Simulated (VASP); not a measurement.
# ZrIn3 (I4/mmm) in VASP: further runs

The runs below take ZrIn3 through single point, with PBE.

All numbers are computed with VASP 6.6.1; they aren't measurements. Logs are shortened: lines on timing, memory, paths and dates and some standing lists are left out, and cuts for length are marked.

## 1. The crystal as given

It takes space group I4/mmm (No. 139, tetragonal). Conventional cell: a = 4.263 Å, b = 4.263 Å, c = 9.870 Å, α = 90.00°, β = 90.00°, γ = 90.00°. Around In (site symmetry 4/mmm) lie 4 Zr at 3.01 Å and 8 In at 3.26 Å. In (site symmetry -4m2) is surrounded by 8 In at 3.01 to 3.26 Å and 4 Zr at 3.26 Å. Around Zr (site symmetry 4/mmm) lie 12 In at 3.01 to 3.26 Å.

The cell comes from a database or a generator and needn't be the stable form of this composition.

## 2. Single point, PBE

Input file INCAR:

```
SYSTEM = ZrIn3
PREC = Accurate
ENCUT = 400
EDIFF = 1E-6
ISMEAR = 0
SIGMA = 0.2
LREAL = .False.
LASPH = .True.
NELM = 100
ALGO = Normal
ISIF = 2
LWAVE = .False.
LCHARG = .False.
GGA = PE
ADDGRID = .False.
```

Input file KPOINTS:

```
regular mesh
0
Gamma
  5 5 5
  0 0 0
```

Input file POSCAR:

```
ZrIn3
1.0
   -2.1315156524      2.1315156524      4.9351089077
    2.1315156524     -2.1315156524      4.9351089077
    2.1315156524      2.1315156524     -4.9351089077
In Zr
3 1
Direct
    0.5000000000      0.5000000000      0.0000000000
    0.7500000000      0.2500000000      0.5000000000
    0.2500000000      0.7500000000      0.5000000000
    0.0000000000      0.0000000000      0.0000000000
```

Potentials or basis: VASP PAW PBE potentials, release 64 (In, Zr_sv).

Run with:

```
> cat potpaw_PBE.64/In/POTCAR potpaw_PBE.64/Zr_sv/POTCAR > POTCAR
> mpirun -np 1 vasp_std > vasp.out
```

OUTCAR:

```text
SYSTEM = ZrIn3
   PREC = Accurate
   ENCUT = 400
   EDIFF = 1E-6
   ISMEAR = 0
   LREAL = .False.
   LASPH = .True.
   NELM = 100
   ISIF = 2
   GGA = PE

 Found     18 irreducible k-points:

 Following reciprocal coordinates:
            Coordinates               Weight
  0.000000  0.000000  0.000000      1.000000
  0.200000  0.000000 -0.000000      8.000000
  0.400000 -0.000000  0.000000      8.000000
  0.200000  0.200000 -0.000000      8.000000
  0.400000  0.200000 -0.000000     16.000000
 -0.400000  0.200000 -0.000000     16.000000
   k-points           NKPTS =     18   k-points in BZ     NKDIM =     18   number of bands    NBANDS=     14
   number of dos      NEDOS =    301   number of ions     NIONS =      4
   total plane-waves  NPLWV =  64000
   dimension x,y,z NGX =    40 NGY =   40 NGZ =   40
   dimension x,y,z NGXF=    80 NGYF=   80 NGZF=   80
   ions per type =               3   1
   NGX,Y,Z   is equivalent  to a cutoff of  11.50, 11.50, 11.50 a.u.
   NGXF,Y,Z  is equivalent  to a cutoff of  23.00, 23.00, 23.00 a.u.
 SYSTEM =  ZrIn3
   PREC   = accura    normal or accurate (medium, high low for compatibility)
   ISTART =      0    job   : 0-new  1-cont  2-samecut
   ICHARG =      2    charge: 1-file 2-atom 10-const
   ISPIN  =      1    spin polarized calculation?
   LNONCOLLINEAR =      F non collinear calculations
   LSORBIT =      F    spin-orbit coupling
   LASPH  =      T    aspherical Exc in radial PAW
   ENCUT  =  400.0 eV  29.40 Ry    5.42 a.u.   9.43  9.43  9.43*2*pi/ulx,y,z
   NELM   =    100;   NELMIN=  2; NELMDL= -5     # of ELM steps
   EDIFF  = 0.1E-05   stopping-criterion for ELM
   LREAL  =      F    real-space projection
   EDIFFG = 0.1E-04   stopping-criterion for IOM
   NSW    =      0    number of steps for IOM
   IBRION =     -1    ionic relax: 0-MD 1-quasi-New 2-CG
   NFREE  =      0    steps in history (QN), initial steepest desc. (CG)
   ISIF   =      2    stress and relaxation
   ISYM   =      2    0-nonsym 1-usesym 2-fastsym
   POTIM  = 0.5000    time-step for ionic-motion
   TEBEG  =    0.0;   TEEND  =   0.0 temperature during run
   PSTRESS=    0.0 pullay stress
   NELECT =      21.0000    total number of electrons
   NUPDOWN=      -1.0000    fix difference up-down
   EMIN   =  10.00;   EMAX   =-10.00  energy-range for DOS
   EFERMI =   0.00;   METHOD = LEGACY
   ISMEAR =     0;   SIGMA  =   0.20  broadening in eV -4-tet -1-fermi 0-gaus
   EFERMI_NEDOS =   21; number of points for ismear=-14 and -15
   IALGO  =     38    algorithm
   IMIX   =      4    mixing-type and parameters
     AMIX     =   0.40;   BMIX     =  1.00
     AMIX_MAG =   1.60;   BMIX_MAG =  1.00
  volume/ion in A,a.u.               =      22.42       151.31
  Fermi-wavevector in a.u.,A,eV,Ry     =   1.009028  1.906787 13.852609  1.018138
  Thomas-Fermi vector in A             =   2.141931
   LORBIT       =      0    0 simple, 1 ext, 2 COOP (PROOUT), +10 PAW based schemes
   GGA     = PE    functional components
   LHFCALC =     F    Hartree Fock is set to
   AEXX    =    0.0000 exact exchange contribution
   IVDW    =     0    specifies the selected vdW correction
   LEPSILON=     F    determine dielectric tensor
   LRPA    =     F    only Hartree local field effects (RPA)
 non-spin polarized calculation
 Gauss-broadening in eV      SIGMA  =   0.20
  energy-cutoff  :      400.00
  volume of cell :       89.69
 maximum number of plane-waves:      1644
 NGX is ok and might be reduce to    40
   NGX = 19   NGY = 19   NGZ = 19

 number of electron      21.0000000 magnetization

 Free energy of the ion-electron system (eV)
  ---------------------------------------------------
  ext. energy  EPLUGINS =         0.00000000
  ---------------------------------------------------
  free energy    TOTEN  =       -17.07011097 eV

  energy without entropy =      -17.03302614  energy(sigma->0) =      -17.05156855

 E-fermi :   7.0046     XC(G=0): -10.6529

 val. band max:        6.9698286481   @ k =   0.4000   0.2000  -0.0000
 cond. band min:       7.0944221354   @ k =   0.0000   0.0000   0.0000
 fundamental gap:      0.1245934873
 Fermi energy:         7.0045575408

 k-point     1 :       0.0000    0.0000    0.0000
  band No.  band energies     occupation
      1     -42.0530      2.00000
      2     -20.1261      2.00000
      3     -20.1261      2.00000
      4     -20.0455      2.00000
      5      -2.6205      2.00000
      6       3.3280      2.00000
      7       4.4383      2.00000
      8       5.8276      2.00000
      9       5.8276      2.00000
     10       5.8653      2.00000
     11       7.0944      0.52514
     12       8.4187      0.00000
     13       8.9602      0.00000
     14       8.9602      0.00000

 k-point     2 :       0.2000    0.0000   -0.0000
  band No.  band energies     occupation
      1     -42.0527      2.00000
      2     -20.1369      2.00000
      3     -20.1200      2.00000
      4     -20.0443      2.00000
      5      -2.1775      2.00000
      6       2.8150      2.00000
      7       3.9103      2.00000
      8       5.0451      2.00000
      9       5.7238      2.00000
     10       6.1180      2.00000
     11       7.1111      0.45131
     12       8.0934      0.00000
     13       8.9745      0.00000
     14       9.4505      0.00000

 k-point     3 :       0.4000   -0.0000    0.0000
  band No.  band energies     occupation
      1     -42.0523      2.00000
      2     -20.1543      2.00000
      3     -20.1102      2.00000
      4     -20.0425      2.00000
      5      -0.9001      2.00000
      6       1.0584      2.00000
      7       3.3386      2.00000
      8       4.0039      2.00000
      9       5.9231      2.00000
     10       6.5196      1.99939
     11       7.3167      0.02729
     12       8.5002      0.00000
     13       9.4039      0.00000
     14       9.8191      0.00000

 k-point     4 :       0.2000    0.2000   -0.0000
  band No.  band energies     occupation
      1     -42.0522      2.00000
      2     -20.1367      2.00000
      3     -20.1294      2.00000
      4     -20.0437      2.00000
      5      -1.6145      2.00000
      6       2.1824      2.00000
      7       3.4899      2.00000
      8       4.8092      2.00000
      9       5.7972      2.00000
     10       5.8055      2.00000
     11       6.6079      1.99497
     12       8.9670      0.00000
     13       8.9839      0.00000
     14       9.6386      0.00000

 k-point     5 :       0.4000    0.2000   -0.0000
  band No.  band energies     occupation
      1     -42.0514      2.00000
      2     -20.1539      2.00000
      3     -20.1263      2.00000
      4     -20.0415      2.00000
      5      -0.2768      2.00000
      6       1.0797      2.00000
      7       2.6959      2.00000
      8       4.4829      2.00000
      9       5.3076      2.00000
     10       6.2415      2.00000
     11       6.9698      1.19399
     12       8.0935      0.00000
     13       8.8336      0.00000
     14       9.1365      0.00000

 k-point     6 :      -0.4000    0.2000   -0.0000
  band No.  band energies     occupation
      1     -42.0514      2.00000
      2     -20.1536      2.00000
      3     -20.1261      2.00000
      4     -20.0407      2.00000
      5      -0.7433      2.00000
      6       1.7105      2.00000
      7       3.2740      2.00000
      8       4.3842      2.00000
      9       5.4938      2.00000
     10       5.7107      2.00000
     11       6.1792      2.00000
     12       8.4742      0.00000
     13       8.9596      0.00000
     14       9.2408      0.00000

 [... further k-points ...]

------------------------ aborting loop because EDIFF is reached ----------------------------------------

  FORCE on cell =-STRESS in cart. coord.  units (eV):
  Direction    XX          YY          ZZ          XY          YZ          ZX
  --------------------------------------------------------------------------------------
  -------------------------------------------------------------------------------------
  Total        1.2065493      1.2065493      0.9102329      0.0000000      0.0000000      0.0000000
  in kB       21.5537022     21.5537022     16.2603296      0.0000000      0.0000000      0.0000000
  external PRESSURE =      19.7892447 kB  Pullay stress =       0.0000000 kB

 VOLUME and BASIS-vectors are now :
 -----------------------------------------------------------------------------
  energy-cutoff  :      400.00
  volume of cell :       89.69
      direct lattice vectors                 reciprocal lattice vectors
    -2.131515652  2.131515652  4.935108908     0.000000000  0.234574867  0.101314887
     2.131515652 -2.131515652  4.935108908     0.234574867  0.000000000  0.101314887
     2.131515652  2.131515652 -4.935108908     0.234574867  0.234574867  0.000000000

 POSITION                                       TOTAL-FORCE (eV/Angst)
 -----------------------------------------------------------------------------------
      0.00000      0.00000      4.93511        -0.000000      0.000000      0.000000
      0.00000      2.13152      2.46755         0.000000      0.000000      0.000000
      2.13152      0.00000      2.46755         0.000000     -0.000000     -0.000000
      0.00000      0.00000      0.00000        -0.000000      0.000000      0.000000
 -----------------------------------------------------------------------------------
    total drift:                               -0.000000     -0.000000      0.000000

  FREE ENERGIE OF THE ION-ELECTRON SYSTEM (eV)
  ---------------------------------------------------
  free  energy   TOTEN  =       -17.0701109725 eV

  energy  without entropy=      -17.0330261368  energy(sigma->0) =      -17.05156855
```

Run time: 16 s. Hardware: 1 thread of Intel Xeon Platinum 8488C (Sapphire Rapids), shared host; peak memory 0.24 GiB.

These settings aren't checked as converged: the numbers below hold their error.

What came out:

```yaml
Free_energy: -17.0701 eV
Pressure: 2.0 GPa
Band_gap_on_the_k_mesh: none (metal or under the smearing width)
```

Caveat: the k mesh is coarse (spacing up to 0.42 Å⁻¹), so the values aren't converged.

## 3. Single point, PBE

Edit INCAR of step 2 so:

```diff
@@ -2,3 +2,3 @@
 PREC = Accurate
-ENCUT = 400
+ENCUT = 500
 EDIFF = 1E-6
```

KPOINTS is that of step 2.

POSCAR is that of step 2.

Potentials or basis: VASP PAW PBE potentials, release 64 (In, Zr_sv).

Run with:

```
> cat potpaw_PBE.64/In/POTCAR potpaw_PBE.64/Zr_sv/POTCAR > POTCAR
> mpirun -np 1 vasp_std > vasp.out
```

OUTCAR:

```text
SYSTEM = ZrIn3
   PREC = Accurate
   ENCUT = 500
   EDIFF = 1E-6
   ISMEAR = 0
   LREAL = .False.
   LASPH = .True.
   NELM = 100
   ISIF = 2
   GGA = PE

 Found     18 irreducible k-points:

 Following reciprocal coordinates:
            Coordinates               Weight
  0.000000  0.000000  0.000000      1.000000
  0.200000  0.000000 -0.000000      8.000000
  0.400000 -0.000000  0.000000      8.000000
  0.200000  0.200000 -0.000000      8.000000
  0.400000  0.200000 -0.000000     16.000000
 -0.400000  0.200000 -0.000000     16.000000
   k-points           NKPTS =     18   k-points in BZ     NKDIM =     18   number of bands    NBANDS=     14
   number of dos      NEDOS =    301   number of ions     NIONS =      4
   total plane-waves  NPLWV =  74088
   dimension x,y,z NGX =    42 NGY =   42 NGZ =   42
   dimension x,y,z NGXF=    84 NGYF=   84 NGZF=   84
   ions per type =               3   1
   NGX,Y,Z   is equivalent  to a cutoff of  12.07, 12.07, 12.07 a.u.
   NGXF,Y,Z  is equivalent  to a cutoff of  24.15, 24.15, 24.15 a.u.
 SYSTEM =  ZrIn3
   PREC   = accura    normal or accurate (medium, high low for compatibility)
   ISTART =      0    job   : 0-new  1-cont  2-samecut
   ICHARG =      2    charge: 1-file 2-atom 10-const
   ISPIN  =      1    spin polarized calculation?
   LNONCOLLINEAR =      F non collinear calculations
[... 76 lines left out ...]
     14       8.9601      0.00000
[... 71 lines left out ...]
      1     -42.0524      2.00000
      2     -20.1540      2.00000
      3     -20.1264      2.00000
      4     -20.0410      2.00000
      5      -0.7435      2.00000
      6       1.7104      2.00000
      7       3.2739      2.00000
      8       4.3840      2.00000
      9       5.4937      2.00000
     10       5.7106      2.00000
     11       6.1791      2.00000
     12       8.4739      0.00000
     13       8.9595      0.00000
     14       9.2406      0.00000

 [... further k-points ...]

------------------------ aborting loop because EDIFF is reached ----------------------------------------

  FORCE on cell =-STRESS in cart. coord.  units (eV):
  Direction    XX          YY          ZZ          XY          YZ          ZX
  --------------------------------------------------------------------------------------
  -------------------------------------------------------------------------------------
  Total        1.2223414      1.2223414      0.9257720      0.0000000      0.0000000      0.0000000
  in kB       21.8358101     21.8358101     16.5379175      0.0000000      0.0000000      0.0000000
  external PRESSURE =      20.0698459 kB  Pullay stress =       0.0000000 kB

 VOLUME and BASIS-vectors are now :
 -----------------------------------------------------------------------------
  energy-cutoff  :      500.00
  volume of cell :       89.69
      direct lattice vectors                 reciprocal lattice vectors
    -2.131515652  2.131515652  4.935108908     0.000000000  0.234574867  0.101314887
     2.131515652 -2.131515652  4.935108908     0.234574867  0.000000000  0.101314887
     2.131515652  2.131515652 -4.935108908     0.234574867  0.234574867  0.000000000

 POSITION                                       TOTAL-FORCE (eV/Angst)
 -----------------------------------------------------------------------------------
      0.00000      0.00000      4.93511        -0.000000      0.000000      0.000000
      0.00000      2.13152      2.46755         0.000000     -0.000000     -0.000000
      2.13152      0.00000      2.46755        -0.000000     -0.000000      0.000000
      0.00000      0.00000      0.00000        -0.000000      0.000000      0.000000
 -----------------------------------------------------------------------------------
    total drift:                               -0.000000     -0.000000     -0.000000

  FREE ENERGIE OF THE ION-ELECTRON SYSTEM (eV)
  ---------------------------------------------------
  free  energy   TOTEN  =       -17.0704353165 eV

  energy  without entropy=      -17.0333508484  energy(sigma->0) =      -17.05189308
```

It took 23 s on 1 thread of Intel Xeon Platinum 8488C (Sapphire Rapids), shared host; peak memory 0.26 GiB.

These settings aren't checked as converged: the numbers below hold their error.

Results:

* Free energy: -17.0704 eV
* Pressure: 2.0 GPa
* Band gap on the k mesh: none (metal or under the smearing width)

Caveat: the k mesh is coarse (spacing up to 0.42 Å⁻¹), so the values aren't converged.

(Part 1 of 2 ends here.)
